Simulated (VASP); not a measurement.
Here is a VASP 6.6.1 calculation.

File INCAR:

```
SYSTEM = EuAl2Si2
PREC = Accurate ; ENCUT = 520
EDIFF = 1E-7 ; ISMEAR = 0
SIGMA = 0.012 ; LREAL = .FALSE.
LASPH = .TRUE. ; NELM = 100
ALGO = Normal ; ISIF = 2
LWAVE = .FALSE. ; LCHARG = .FALSE.
ISPIN = 2 ; MAGMOM = 7 0 0 0 0
LORBIT = 11 ; LMAXMIX = 6
GGA = PE ; NBANDS = 28
```

File KPOINTS:

```
regular mesh
0
G
  7 7 4
  0 0 0
```

POSCAR

```
EuAl2Si2
1.0
    4.1810000000      0.0000000000      0.0000000000
   -2.0905000000      3.6208522132      0.0000000000
    0.0000000000      0.0000000000      7.2590000000
Eu Si Al
1 2 2
Direct
    0.0000000000      0.0000000000      0.0000000000
    0.6666666667      0.3333333333      0.7383000000
    0.3333333333      0.6666666667      0.2617000000
    0.6666666667      0.3333333333      0.3702000000
    0.3333333333      0.6666666667      0.6298000000
```

Potentials or basis: VASP PAW PBE potentials, release 64 (Eu, Si, Al).

Command:

```console
$ cat potpaw_PBE.64/Eu/POTCAR potpaw_PBE.64/Si/POTCAR potpaw_PBE.64/Al/POTCAR > POTCAR
$ mpirun -np 1 vasp_std > vasp.out
```

Problem. Estimate the largest force.

Solution. 0.414 eV/Å.

Problem. Estimate the net moment.

Solution. 6.85 μB per cell.

Problem. Predict the site moments.

Solution. Eu +6.51; Si -0.03; Al -0.01 μB.

Problem. What does it give for the pressure?

Solution. -2.0 GPa.

Forces in eV/Å, atoms in the order of the input:
```
Eu   0.000  0.000  0.000
Si   0.000  0.000 -0.414
Si   0.000  0.000  0.414
Al   0.000  0.000  0.038
Al   0.000  0.000 -0.038
```

 The state reached can hang on the start; a lower one may exist.

The PBE single point behind this (5 atoms in its input) took 2 min (wall time) on one MPI rank of Intel Xeon 6975P-C (Granite Rapids). The host was shared with other jobs.
